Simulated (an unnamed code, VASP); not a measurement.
# Cu2O (Cuprite): VASP beside the unnamed code

Aim: how closely do two programs agree when they are given the same cell, functional and k mesh? The cell is taken from a series of runs on this material, whose earlier steps may have relaxed, scaled, displaced or heated it; both programs get it as it stands.

Main program and level: unnamed code; plane waves, with VASP 6.6.1 beside it; LDA.

## (1) The structure

It takes space group Pn-3m (No. 224, cubic). Conventional cell: a = 4.169 Å, b = 4.169 Å, c = 4.169 Å, α = 90.00°, β = 90.00°, γ = 90.00°. Nearest to Cu lie 2 O at 1.81 Å. Nearest to O lie 4 Cu at 1.81 Å. Farther neighbours and most contacts between anions are not listed.

## (2) VASP: relaxation of cell and atoms, LDA

The relaxed volume is the usual yardstick between codes: in a stiff, nearly cubic crystal its relative difference is about their pressure difference at one cell divided by the bulk modulus.

Lines of VASP's logs that name or quote its potential files are left out.

File INCAR:

```
SYSTEM = Cu2O
PREC = Accurate
ENCUT = 600
EDIFF = 1E-07
NELM = 120
ISMEAR = 0
SIGMA = 0.02
LREAL = .FALSE.
ALGO = Normal
GGA = CA
NBANDS = 34
LASPH = .TRUE.
LORBIT = 11
LWAVE = .FALSE.
LCHARG = .FALSE.
ISIF = 3
IBRION = 2
NSW = 80
EDIFFG = -0.005
GGA_COMPAT = .FALSE.
NELMIN = 4
EFERMI = MIDGAP
KPAR = 2
```

File POSCAR:

```
Cu2O
1.0
    4.1692620000      0.0000000000      0.0000000000
    0.0000000000      4.1692620000      0.0000000000
    0.0000000000      0.0000000000      4.1692620000
Cu O
4 2
Direct
    0.2499998801      0.2499998801      0.2499998801
    0.2499998801      0.7499998801      0.7499998801
    0.7499998801      0.7499998801      0.2499998801
    0.7499998801      0.2499998801      0.7499998801
    0.0000000000      0.0000000000      0.0000000000
    0.5000000000      0.5000000000      0.5000000000
```

File KPOINTS:

```
Automatic mesh
0
Gamma
6 6 6
0 0 0
```

The projector-augmented-wave data sets are Cu and O (LDA family, release 64).

Launch:

```bash
$ mpirun -np 2 vasp_std
```

Numbers of over 12 decimals in the logs are rounded to 6 here.

Output:

```text
[banner, memory and clock lines left out]
running    2 mpi-ranks, on    1 nodes
 distrk:  each k-point on    1 cores,    2 groups
 distr:  one band on    1 cores,    1 groups

 POSCAR found type information on POSCAR CuO
 POSCAR found :  2 types and       6 ions
 LDA part: xc-table for (Slater(with rela. corr.)+CA(PZ))
 , standard interpolation
 POSCAR, INCAR and KPOINTS ok, starting setup
 FFT: planning ... GRIDC
 FFT: planning ... GRID_SOFT
 FFT: planning ... GRID
 WAVECAR not read
 entering main loop
       N       E                     dE             d eps       ncg     rms          rms(c)
DAV:   1     0.555360601597E+03    0.55536E+03   -0.27858E+04  1368   0.299E+03
DAV:   2     0.603707365661E+02   -0.49499E+03   -0.47962E+03  1362   0.510E+02
DAV:   3    -0.323468442284E+02   -0.92718E+02   -0.89380E+02  1868   0.246E+02
DAV:   4    -0.388083309251E+02   -0.64615E+01   -0.63636E+01  2080   0.722E+01
DAV:   5    -0.388950906984E+02   -0.86760E-01   -0.86491E-01  1946   0.100E+01    0.190E+01
DAV:   6    -0.359515697224E+02    0.29435E+01   -0.63958E+01  1838   0.159E+02    0.123E+01
DAV:   7    -0.325772163974E+02    0.33744E+01   -0.15735E+01  1774   0.991E+01    0.318E+00
DAV:   8    -0.326509232969E+02   -0.73707E-01   -0.18120E+00  1862   0.909E+00    0.164E+00
DAV:   9    -0.326070044941E+02    0.43919E-01   -0.84102E-02  1900   0.440E+00    0.663E-01
DAV:  10    -0.326004030098E+02    0.66015E-02   -0.42399E-02  1866   0.364E+00    0.272E-01
DAV:  11    -0.325989864479E+02    0.14166E-02   -0.77026E-03  2144   0.107E+00    0.656E-02
DAV:  12    -0.325989243671E+02    0.62081E-04   -0.86571E-04  1836   0.317E-01    0.240E-02
DAV:  13    -0.325989323562E+02   -0.79891E-05   -0.16729E-04  1794   0.185E-01    0.135E-02
DAV:  14    -0.325989293603E+02    0.29959E-05   -0.20219E-05  1866   0.101E-01    0.416E-03
DAV:  15    -0.325989291756E+02    0.18466E-06   -0.12854E-06  1960   0.150E-02    0.246E-03
DAV:  16    -0.325989291011E+02    0.74554E-07   -0.27658E-07  1118   0.418E-03
   1 F= -.32598929E+02 E0= -.32598929E+02  d E =-.325989E+02
 curvature:   0.00 expect dE= 0.000E+00 dE for cont linesearch  0.000E+00
 trial: gam= 0.00000 g(F)=  0.120E-42 g(S)=  0.416E-02 ort = 0.000E+00 (trialstep = 0.100E+01)
 search vector abs. value=  0.416E-02
 bond charge predicted
       N       E                     dE             d eps       ncg     rms          rms(c)
DAV:   1    -0.327062338363E+02   -0.10730E+00   -0.17215E+00  1574   0.230E+01    0.263E+00
DAV:   2    -0.326379507429E+02    0.68283E-01   -0.97794E-01  1596   0.193E+01    0.111E+00
DAV:   3    -0.326033798515E+02    0.34571E-01   -0.18269E-01  1616   0.961E+00    0.447E-01
DAV:   4    -0.326008848351E+02    0.24950E-02   -0.40890E-03  2050   0.117E+00    0.235E-01
DAV:   5    -0.325999097097E+02    0.97513E-03   -0.20784E-03  2272   0.940E-01    0.897E-02
DAV:   6    -0.325997516102E+02    0.15810E-03   -0.74838E-04  2158   0.353E-01    0.155E-02
DAV:   7    -0.325997557538E+02   -0.41436E-05   -0.70866E-05  1734   0.548E-02    0.674E-03
DAV:   8    -0.325997557098E+02    0.43990E-07   -0.23109E-06  1962   0.174E-02    0.109E-03
DAV:   9    -0.325997557242E+02   -0.14372E-07   -0.98081E-08   866   0.594E-03
   2 F= -.32599756E+02 E0= -.32599756E+02  d E =-.826623E-03
 trial-energy change:   -0.000827  1 .order   -0.000802   -0.004164    0.002561
 step:   0.6244(harm=  0.6192)  dis= 0.00000  next Energy=   -32.600235 (dE=-0.131E-02)
 bond charge predicted
       N       E                     dE             d eps       ncg     rms          rms(c)
DAV:   1    -0.326153965553E+02   -0.15641E-01   -0.24127E-01  1582   0.850E+00    0.100E+00
DAV:   2    -0.326061159750E+02    0.92806E-02   -0.14399E-01  1584   0.743E+00    0.441E-01
DAV:   3    -0.326006994432E+02    0.54165E-02   -0.27410E-02  1588   0.377E+00    0.162E-01
DAV:   4    -0.326003813411E+02    0.31810E-03   -0.66994E-04  2080   0.401E-01    0.877E-02
DAV:   5    -0.326002610700E+02    0.12027E-03   -0.37018E-04  2272   0.384E-01    0.415E-02
DAV:   6    -0.326002262937E+02    0.34776E-04   -0.14423E-04  2138   0.161E-01    0.717E-03
DAV:   7    -0.326002269587E+02   -0.66497E-06   -0.15014E-05  1758   0.249E-02    0.239E-03
DAV:   8    -0.326002269635E+02   -0.47912E-08   -0.52541E-07  1404   0.620E-03
   3 F= -.32600227E+02 E0= -.32600227E+02  d E =-.129786E-02
 curvature:  -0.31 expect dE=-0.532E-06 dE for cont linesearch -0.532E-06
 trial: gam= 0.00000 g(F)=  0.239E-42 g(S)=  0.172E-05 ort =-0.846E-04 (trialstep = 0.925E+00)
 search vector abs. value=  0.172E-05
 reached required accuracy - stopping structural energy minimisation
```

From OUTCAR (step 2):

```text
ion  position               nearest neighbor table
   1  0.250  0.250  0.250-   5 1.81   6 1.81
   2  0.250  0.750  0.750-   6 1.81   5 1.81
   3  0.750  0.750  0.250-   6 1.81   5 1.81
   4  0.750  0.250  0.750-   6 1.81   5 1.81
   5  0.000  0.000  0.000-   1 1.81   2 1.81   3 1.81   4 1.81
   6  0.500  0.500  0.500-   2 1.81   4 1.81   3 1.81   1 1.81

  LATTYP: Found a simple cubic cell.
 ALAT       =     4.1692620000

 Subroutine GETGRP returns: Found 48 space group operations
 (whereof 24 operations were pure point group operations)

The static configuration has the point symmetry T_d .
 The point group associated with its full space group is O_h .

 Found     20 irreducible k-points:

   k-points           NKPTS =     20   k-points in BZ     NKDIM =     20   number of bands    NBANDS=     34

   dimension x,y,z NGX =    36 NGY =   36 NGZ =   36
   dimension x,y,z NGXF=    72 NGYF=   72 NGZF=   72

   ENCUT  =  600.0 eV  44.10 Ry    6.64 a.u.   8.33  8.33  8.33*2*pi/ulx,y,z

   NELECT =      56.0000    total number of electrons

 k-points in reciprocal lattice and weights: Automatic mesh
   0.00000000  0.00000000  0.00000000       0.005
   0.16666667  0.00000000  0.00000000       0.028
   0.33333333  0.00000000  0.00000000       0.028
   0.50000000  0.00000000  0.00000000       0.014
   0.16666667  0.16666667  0.00000000       0.056
   0.33333333  0.16666667  0.00000000       0.111
   0.50000000  0.16666667  0.00000000       0.056
   0.33333333  0.33333333  0.00000000       0.056
   0.50000000  0.33333333  0.00000000       0.056
[...]
0.50000000  0.50000000  0.33333333       0.028
   0.50000000  0.50000000  0.50000000       0.005

 average (electrostatic) potential at core
       1 -66.5267       2 -66.5267       3 -66.5267       4 -66.5267       5 -72.7037
       6 -72.7037

 E-fermi :   5.4736

 k-point     1 :       0.0000    0.0000    0.0000
  band No.  band energies     occupation
    ...
     24       3.4080      2.00000
     25       3.4080      2.00000
     26       5.1271      2.00000
     27       5.1271      2.00000
     28       5.1271      2.00000
     29       5.8201      0.00000
     30       6.1611      0.00000
     31       6.1611      0.00000
     32      13.3864      0.00000
     33      13.3864      0.00000
    ...

 k-point     2 :       0.1667    0.0000    0.0000
  band No.  band energies     occupation
    ...
     24       3.3847      2.00000
     25       3.3847      2.00000
     26       4.1382      2.00000
     27       5.0510      2.00000
     28       5.0510      2.00000
     29       6.0659      0.00000
     30       6.6351      0.00000
     31       7.2294      0.00000
     32      12.8922      0.00000
     33      13.2281      0.00000
    ...

 k-point     3 :       0.3333    0.0000    0.0000
  band No.  band energies     occupation
    ...
     24       3.3001      2.00000
     25       3.5990      2.00000
     26       3.5990      2.00000
     27       4.8453      2.00000
     28       4.8453      2.00000
     29       6.7294      0.00000
     30       7.7836      0.00000
     31       7.9736      0.00000
     32      11.1921      0.00000
     33      12.9428      0.00000
    ...

  Total       -0.0084416     -0.0084416     -0.0084416      0.0000000     -0.0000000      0.0000000
  in kB       -0.1854560     -0.1854560     -0.1854560      0.0000000     -0.0000000      0.0000000
  external PRESSURE =      -0.1854560 kB  Pullay stress =       0.0000000 kB

  energy-cutoff  :      600.00
  volume of cell :       72.93
      direct lattice vectors                 reciprocal lattice vectors
     4.177959504  0.000000000 -0.000000000     0.239351291 -0.000000000 -0.000000000
     0.000000000  4.177959504 -0.000000000     0.000000000  0.239351291  0.000000000
     0.000000000  0.000000000  4.177959504     0.000000000  0.000000000  0.239351291

 POSITION                                       TOTAL-FORCE (eV/Angst)
 -----------------------------------------------------------------------------------
      1.04449      1.04449      1.04449         0.000000      0.000000      0.000000
      1.04449      3.13347      3.13347        -0.000000     -0.000000     -0.000000
      3.13347      3.13347      1.04449         0.000000      0.000000      0.000000
      3.13347      1.04449      3.13347        -0.000000      0.000000      0.000000
      0.00000      0.00000     -0.00000        -0.000000     -0.000000     -0.000000
      2.08898      2.08898      2.08898         0.000000     -0.000000     -0.000000
 -----------------------------------------------------------------------------------
    total drift:                                0.000322      0.000322      0.000322

  FREE ENERGIE OF THE ION-ELECTRON SYSTEM (eV)
  ---------------------------------------------------
  free  energy   TOTEN  =       -32.6002269635 eV

  energy  without entropy=      -32.6002269635  energy(sigma->0) =      -32.60022696

 reached required accuracy - stopping structural energy minimisation

 total charge
# of ion       s       p       d       tot
------------------------------------------
    1        0.452   0.371   9.236  10.059
    2        0.452   0.371   9.236  10.059
    3        0.452   0.371   9.236  10.059
    4        0.452   0.371   9.236  10.059
    5        1.528   3.503   0.000   5.031
    6        1.528   3.503   0.000   5.031
--------------------------------------------------
tot          4.864   8.489  36.943  50.296

[... 3 further parts left out ...]
```

This run has no spin polarisation, so a moment on Cu, if there is one, isn't seen.

(Continued in part 2 of 2.)

[Lines on the potential files, build, host, timing and source positions are cut from VASP's logs without a mark.]

[Logs are printed without paths, hosts, clocks, repeated set-up lines and the standing remarks that a program may print on its own settings, such as how far it seeks lower states.]

[Hosts, paths, dates, database ids (printed as entryN), source tags and the programs' standing remarks are cut or masked in the printed files.]

[VASP runs that did not converge can be left out without a line of their own.]
